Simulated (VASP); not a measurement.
# TaRu in VASP: settings compared

One slab, TaRu, is run at these levels: LDA, PBE; tasks: work function.

All numbers are computed with VASP 6.6.1; they aren't measurements. Logs are shortened: lines on timing, memory, paths and dates and some standing lists are left out, and cuts for length are marked.

**1. The slab as given**

The cell holds a slab with vacuum, 8 atoms: a = 3.187 Å, b = 3.187 Å, c = 26.154 Å, α = 90.00°, β = 90.00°, γ = 90.00°.

**2. Work function, LDA**

Input file INCAR:

```
PREC = Accurate
ENCUT = 520
EDIFF = 1E-6
ISMEAR = -1
SIGMA = 0.05
LREAL = F
LASPH = T
NELM = 100
ALGO = Fast
ISIF = 2
LWAVE = F
LCHARG = T
LDIPOL = T
IDIPOL = 3
DIPOL = 0.5 0.5 0.500
LELF = T
LVHAR = T
LVACPOTAV = T
```

Input file KPOINTS:

```
Automatic mesh
0
Gamma
  6 6 1
```

Input file POSCAR:

```
TaRu
1.0
    3.1870000000      0.0000000000      0.0000000000
    0.0000000000      3.1870000000      0.0000000000
    0.0000000000      0.0000000000     26.1545000000
Ta Ru
4 4
Direct
    0.5000000000      0.5000000000      0.2867575369
    0.5000000000      0.5000000000      0.4086103730
    0.5000000000      0.5000000000      0.5304632090
    0.5000000000      0.5000000000      0.6523160450
    0.0000000000      0.0000000000      0.3476839550
    0.0000000000      0.0000000000      0.4695367910
    0.0000000000      0.0000000000      0.5913896270
    0.0000000000      0.0000000000      0.7132424631
```

Potentials or basis: VASP PAW LDA potentials, release 64 (Ta_pv, Ru_pv).

On the command line:

```sh
$ cat potpaw_LDA.64/Ta_pv/POTCAR potpaw_LDA.64/Ru_pv/POTCAR > POTCAR
$ mpirun -np 1 vasp_std > vasp.out
```

OUTCAR:

```text
PREC = Accurate
   ENCUT = 520
   EDIFF = 1E-6
   ISMEAR = -1
   LREAL = F
   LASPH = T
   NELM = 100
   ISIF = 2

 ion  position               nearest neighbor table
   1  0.500  0.500  0.287-   5 2.76   5 2.76   5 2.76   5 2.76   2 3.19
   2  0.500  0.500  0.409-   5 2.76   6 2.76   5 2.76   6 2.76   5 2.76   6 2.76   5 2.76   6 2.76
                             3 3.19   1 3.19
   3  0.500  0.500  0.530-   6 2.76   6 2.76   6 2.76   6 2.76   7 2.76   7 2.76   7 2.76   7 2.76
                             2 3.19   4 3.19
   4  0.500  0.500  0.652-   7 2.76   7 2.76   7 2.76   7 2.76   8 2.76   8 2.76   8 2.76   8 2.76
                             3 3.19
   5  0.000  0.000  0.348-   2 2.76   2 2.76   2 2.76   2 2.76   1 2.76   1 2.76   1 2.76   1 2.76
                             6 3.19
   6  0.000  0.000  0.470-   3 2.76   3 2.76   3 2.76   3 2.76   2 2.76   2 2.76   2 2.76   2 2.76
                             7 3.19   5 3.19
   7  0.000  0.000  0.591-   3 2.76   4 2.76   3 2.76   4 2.76   3 2.76   4 2.76   3 2.76   4 2.76
                             6 3.19   8 3.19
   8  0.000  0.000  0.713-   4 2.76   4 2.76   4 2.76   4 2.76   7 3.19

  LATTYP: Found a simple tetragonal cell.
 ALAT       =     3.1870000000
 C/A-ratio  =     8.2066206464

  Lattice vectors:

 A1 = (   3.1870000000,   0.0000000000,   0.0000000000)
 A2 = (   0.0000000000,   3.1870000000,   0.0000000000)
 A3 = (   0.0000000000,   0.0000000000,  26.1545000000)

Analysis of symmetry for initial positions (statically):
=====================================================================
 Subroutine PRICEL returns:
 Original cell was already a primitive cell.

 Routine SETGRP: Setting up the symmetry group for a
 simple tetragonal supercell.

 Subroutine GETGRP returns: Found  8 space group operations
 (whereof  8 operations were pure point group operations)
 out of a pool of 16 trial point group operations.

The static configuration has the point symmetry C_4v.

Analysis of symmetry for dynamics (positions and initial velocities):
=====================================================================
 Subroutine PRICEL returns:
 Original cell was already a primitive cell.

 Routine SETGRP: Setting up the symmetry group for a
 simple tetragonal supercell.

 Subroutine GETGRP returns: Found  8 space group operations
 (whereof  8 operations were pure point group operations)
 out of a pool of 16 trial point group operations.

The dynamic configuration has the point symmetry C_4v.

 Subroutine INISYM returns: Found  8 space group operations
 (whereof  8 operations are pure point group operations),
 and found     1 'primitive' translations

----------------------------------------------------------------------------------------

                                     Primitive cell

  volume of cell :     265.6504

  direct lattice vectors                    reciprocal lattice vectors
     3.187000000  0.000000000  0.000000000     0.313774710  0.000000000  0.000000000
     0.000000000  3.187000000  0.000000000     0.000000000  0.313774710  0.000000000
     0.000000000  0.000000000 26.154500000     0.000000000  0.000000000  0.038234338

  length of vectors
     3.187000000  3.187000000 26.154500000     0.313774710  0.313774710  0.038234338

  position of ions in fractional coordinates (direct lattice)
     0.500000000  0.500000000  0.286757537
     0.500000000  0.500000000  0.408610373
     0.500000000  0.500000000  0.530463209
     0.500000000  0.500000000  0.652316045
     0.000000000  0.000000000  0.347683955
     0.000000000  0.000000000  0.469536791
     0.000000000  0.000000000  0.591389627
     0.000000000  0.000000000  0.713242463

  ion indices of the primitive-cell ions
   primitive index   ion index
                 1           1
                 2           2
                 3           3
                 4           4
                 5           5
                 6           6
                 7           7
                 8           8

----------------------------------------------------------------------------------------

 KPOINTS: Automatic mesh

Automatic generation of k-mesh.
 Grid dimensions read from file:
 generate k-points for:    6    6    1

 Generating k-lattice:

  Cartesian coordinates                     Fractional coordinates (reciprocal lattice)
     0.052295785  0.000000000  0.000000000     0.166666667  0.000000000  0.000000000
     0.000000000  0.052295785  0.000000000     0.000000000  0.166666667  0.000000000
     0.000000000  0.000000000  0.038234338     0.000000000  0.000000000  1.000000000

  Length of vectors
     0.052295785  0.052295785  0.038234338

  Shift w.r.t. Gamma in fractional coordinates (k-lattice)
     0.000000000  0.000000000  0.000000000

 Subroutine IBZKPT returns following result:
 ===========================================

 Found     10 irreducible k-points:

 Following reciprocal coordinates:
            Coordinates               Weight
  0.000000  0.000000  0.000000      1.000000
  0.166667  0.000000  0.000000      4.000000
  0.333333  0.000000  0.000000      4.000000
  0.500000  0.000000  0.000000      2.000000
  0.166667  0.166667  0.000000      4.000000
  0.333333  0.166667  0.000000      8.000000
  0.500000  0.166667  0.000000      4.000000
  0.333333  0.333333  0.000000      4.000000
  0.500000  0.333333  0.000000      4.000000
  0.500000  0.500000  0.000000      1.000000
   k-points           NKPTS =     10   k-points in BZ     NKDIM =     10   number of bands    NBANDS=     60
   number of dos      NEDOS =    301   number of ions     NIONS =      8
   total plane-waves  NPLWV = 112896
   dimension x,y,z NGX =    24 NGY =   24 NGZ =  196
   dimension x,y,z NGXF=    48 NGYF=   48 NGZF=  392
   ions per type =               4   4
   NGX,Y,Z   is equivalent  to a cutoff of  12.52, 12.52, 12.46 a.u.
   NGXF,Y,Z  is equivalent  to a cutoff of  25.04, 25.04, 24.92 a.u.
 SYSTEM =  unknown system
   PREC   = accura    normal or accurate (medium, high low for compatibility)
   ISTART =      0    job   : 0-new  1-cont  2-samecut
   ICHARG =      2    charge: 1-file 2-atom 10-const
   ISPIN  =      1    spin polarized calculation?
   LNONCOLLINEAR =      F non collinear calculations
   LSORBIT =      F    spin-orbit coupling
   LASPH  =      T    aspherical Exc in radial PAW
   ENCUT  =  520.0 eV  38.22 Ry    6.18 a.u.   5.93  5.93 48.63*2*pi/ulx,y,z
   NELM   =    100;   NELMIN=  2; NELMDL= -5     # of ELM steps
   EDIFF  = 0.1E-05   stopping-criterion for ELM
   LREAL  =      F    real-space projection
   EDIFFG = 0.1E-04   stopping-criterion for IOM
   NSW    =      0    number of steps for IOM
   IBRION =     -1    ionic relax: 0-MD 1-quasi-New 2-CG
   NFREE  =      0    steps in history (QN), initial steepest desc. (CG)
   ISIF   =      2    stress and relaxation
   ISYM   =      2    0-nonsym 1-usesym 2-fastsym
   POTIM  = 0.5000    time-step for ionic-motion
   TEBEG  =    0.0;   TEEND  =   0.0 temperature during run
   PSTRESS=    0.0 pullay stress
   NELECT =     100.0000    total number of electrons
   NUPDOWN=      -1.0000    fix difference up-down
   EMIN   =  10.00;   EMAX   =-10.00  energy-range for DOS
   EFERMI =   0.00;   METHOD = LEGACY
   ISMEAR =    -1;   SIGMA  =   0.05  broadening in eV -4-tet -1-fermi 0-gaus
   EFERMI_NEDOS =   21; number of points for ismear=-14 and -15
   IALGO  =     68    algorithm
   IMIX   =      4    mixing-type and parameters
     AMIX     =   0.40;   BMIX     =  1.00
     AMIX_MAG =   1.60;   BMIX_MAG =  1.00
  volume/ion in A,a.u.               =      33.21       224.09
  Fermi-wavevector in a.u.,A,eV,Ry     =   1.182056  2.233762 19.010821  1.397256
  Thomas-Fermi vector in A             =   2.318317
   LORBIT       =      0    0 simple, 1 ext, 2 COOP (PROOUT), +10 PAW based schemes
   GGA     = CA    functional components
   LHFCALC =     F    Hartree Fock is set to
   AEXX    =    0.0000 exact exchange contribution
   IVDW    =     0    specifies the selected vdW correction
   LEPSILON=     F    determine dielectric tensor
   LRPA    =     F    only Hartree local field effects (RPA)
 non-spin polarized calculation
 RMM-DIIS sequential band-by-band and
  energy-cutoff  :      520.00
  volume of cell :      265.65
 maximum number of plane-waves:      7248
 NGX is ok and might be reduce to    24
   NGX = 11   NGY = 11   NGZ = 97

 number of electron     100.0000000 magnetization

 dipolmoment           0.000000      0.000000      0.003178 electrons x Angstroem

 number of electron      99.9999984 magnetization

 dipolmoment           0.000000      0.000000     -0.018771 electrons x Angstroem

 Free energy of the ion-electron system (eV)
  ---------------------------------------------------
  ext. energy  EPLUGINS =         0.00000000
  ---------------------------------------------------
  free energy    TOTEN  =       -91.10749335 eV

  energy without entropy =      -91.01586046  energy(sigma->0) =      -91.06167691

 E-fermi :   2.1009     XC(G=0):  -7.4554

 val. band max:        2.0562017846   @ k =   0.3333   0.0000   0.0000
 cond. band min:       2.1021121773   @ k =   0.5000   0.3333   0.0000
 fundamental gap:      0.0459103928
 Fermi energy:         2.1008606036

 k-point     1 :       0.0000    0.0000    0.0000
  band No.  band energies     occupation
      1     -40.8978      2.00000
      2     -40.8373      2.00000
      3     -40.8050      2.00000
      4     -40.8050      2.00000
      5     -40.8001      2.00000
      6     -40.7804      2.00000
[... 52 lines left out ...]
     59       3.3664      0.00000
     60       3.4572      0.00000

 k-point     2 :       0.1667    0.0000    0.0000
  band No.  band energies     occupation
      1     -40.8992      2.00000
      2     -40.8378      2.00000
      3     -40.8293      2.00000
      4     -40.8081      2.00000
      5     -40.8013      2.00000
      6     -40.7978      2.00000
[... 493 lines left out ...]
     59       3.8962      0.00000
     60       4.5045      0.00000

 k-point    10 :       0.5000    0.5000    0.0000
  band No.  band energies     occupation
      1     -40.9048      2.00000
      2     -40.9048      2.00000
      3     -40.8781      2.00000
      4     -40.8777      2.00000
      5     -40.8777      2.00000
      6     -40.8136      2.00000
[... 52 lines left out ...]
     59       4.2281      0.00000
     60       4.2281      0.00000

------------------------ aborting loop because EDIFF is reached ----------------------------------------

  FORCE on cell =-STRESS in cart. coord.  units (eV):
  Direction    XX          YY          ZZ          XY          YZ          ZX
  --------------------------------------------------------------------------------------
  -------------------------------------------------------------------------------------
  Total      -19.3442203    -19.3442203    -16.2011438      0.0000000      0.0000000      0.0000000
  in kB     -116.6678681   -116.6678681    -97.7115068      0.0000000      0.0000000      0.0000000
  external PRESSURE =    -110.3490810 kB  Pullay stress =       0.0000000 kB

 VOLUME and BASIS-vectors are now :
 -----------------------------------------------------------------------------
  energy-cutoff  :      520.00
  volume of cell :      265.65
      direct lattice vectors                 reciprocal lattice vectors
     3.187000000  0.000000000  0.000000000     0.313774710  0.000000000  0.000000000
     0.000000000  3.187000000  0.000000000     0.000000000  0.313774710  0.000000000
     0.000000000  0.000000000 26.154500000     0.000000000  0.000000000  0.038234338

 POSITION                                       TOTAL-FORCE (eV/Angst)
 -----------------------------------------------------------------------------------
      1.59350      1.59350      7.50000         0.000000      0.000000      1.624531
      1.59350      1.59350     10.68700         0.000000     -0.000000     -0.384175
      1.59350      1.59350     13.87400         0.000000      0.000000      0.127980
      1.59350      1.59350     17.06100         0.000000     -0.000000      2.663396
      0.00000      0.00000      9.09350         0.000000     -0.000000     -0.237353
      0.00000      0.00000     12.28050        -0.000000     -0.000000     -0.208108
      0.00000      0.00000     15.46750         0.000000     -0.000000     -0.060808
      0.00000      0.00000     18.65450         0.000000     -0.000000     -3.525463
 -----------------------------------------------------------------------------------
    total drift:                                0.000000      0.000000     -0.000666

  FREE ENERGIE OF THE ION-ELECTRON SYSTEM (eV)
  ---------------------------------------------------
  free  energy   TOTEN  =       -91.1074933544 eV

  energy  without entropy=      -91.0158604644  energy(sigma->0) =      -91.06167691

 vacuum level on the upper side and lower side of the slab         6.556         6.890
```

It took 4.5 min on 1 thread of AMD EPYC 9R45 (Zen 5), shared host; peak memory 0.29 GiB.

Results:

```
Free energy                     : -91.1075 eV
Largest force                   : 3.525 eV/Å
Band gap on the k mesh          : none (metal or under the smearing width)
Work function of the upper face : 4.46 eV
Work function of the lower face : 4.79 eV
```

Forces in eV/Å, atoms in the order of the input:
```
Ta   0.000  0.000  1.625
Ta   0.000  0.000 -0.384
Ta   0.000  0.000  0.128
Ta   0.000  0.000  2.663
Ru   0.000  0.000 -0.237
Ru   0.000  0.000 -0.208
Ru   0.000  0.000 -0.061
Ru   0.000  0.000 -3.525
```

Spin-orbit coupling is left out, which matters for the levels of Ta.

(Continued in part 2 of 2.)
